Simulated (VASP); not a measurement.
Crystal: BaAlSi.

```
Ba Al Si
1.0
    -4.58821    0.17918   -0.18775
    -0.22777   -0.07798   -5.16841
     0.31034   -7.05703   -0.11134
Ba Al Si
2 2 2
Cartesian
  -2.3441 -3.5142 -5.3070
  -0.2284 -0.0797 -5.1646
  -0.0167 -2.3866 -2.6200
  -2.1658 -5.8213 -2.7746
  -2.3540 -1.1214 -2.7032
  0.0914 -4.7625 -2.6642
```

The cell comes from a database or a generator and needn't be the stable form of this composition.

The cell isn't the ideal one: cell sheared at random, sigma 0.06, atoms nudged by 0.01 Å.

- Program: VASP 6.6.1
- Task: relaxation of cell and atoms
- Functional: PBE
- Potentials or basis: VASP PAW PBE potentials, release 64 (Ba_sv, Al, Si)
- Cutoff: 600 eV
- k mesh: 6 × 5 × 4
- Occupations: methfessel-paxton, width 0.2 eV
- Spin: no spin polarisation

At the start: pressure 1.3 GPa; volume 27.79 Å³/atom.

Problem. Where does the relaxation end?

Solution. Over 15 steps the energy falls by 110.8 meV/atom and the volume is 27.98 Å³/atom (+0.7 %); space group P-6m2 (No. 187, to 0.05 Å).

The path:
```csv
step,energy change (eV),largest force (eV/Å),pressure (GPa),volume (Å³)
1,0.0000,0.7959,1.28,166.71
2,-0.5712,0.4608,-0.95,171.50
3,-0.5796,0.5524,-1.08,172.03
4,-0.6513,0.3197,0.12,167.67
5,-0.6541,0.2609,0.44,166.65
6,-0.6634,0.0663,-0.03,168.03
7,-0.6636,0.0435,0.03,167.84
8,-0.6641,0.0379,-0.03,167.98
9,-0.6642,0.0349,-0.06,168.07
10,-0.6644,0.0249,0.01,167.84
11,-0.6645,0.0206,0.04,167.73
12,-0.6646,0.0159,0.00,167.84
13,-0.6646,0.0152,-0.02,167.92
14,-0.6646,0.0060,0.00,167.87
15,-0.6646,0.0049,0.00,167.87
```

Final structure:
```
Ba Al Si
1.0
    -4.32583    0.00012    0.00026
    -0.00012   -0.00197   -5.18803
     0.00035   -7.48015    0.00368
Ba Al Si
2 2 2
Direct
  0.49991 0.00007 0.49997
  0.00012 0.00013 0.99992
  0.99972 0.49961 0.33315
  0.50028 0.50004 0.83319
  0.49971 0.50016 0.16690
  0.00027 0.49999 0.66688
```

Cost: the PBE cell relaxation behind this (6 atoms in its input) took 16 min of wall time on one MPI rank of Intel Xeon 6975P-C (Granite Rapids). The command was `mpirun -np 1 vasp_std > vasp.out`. The host was shared with other jobs.
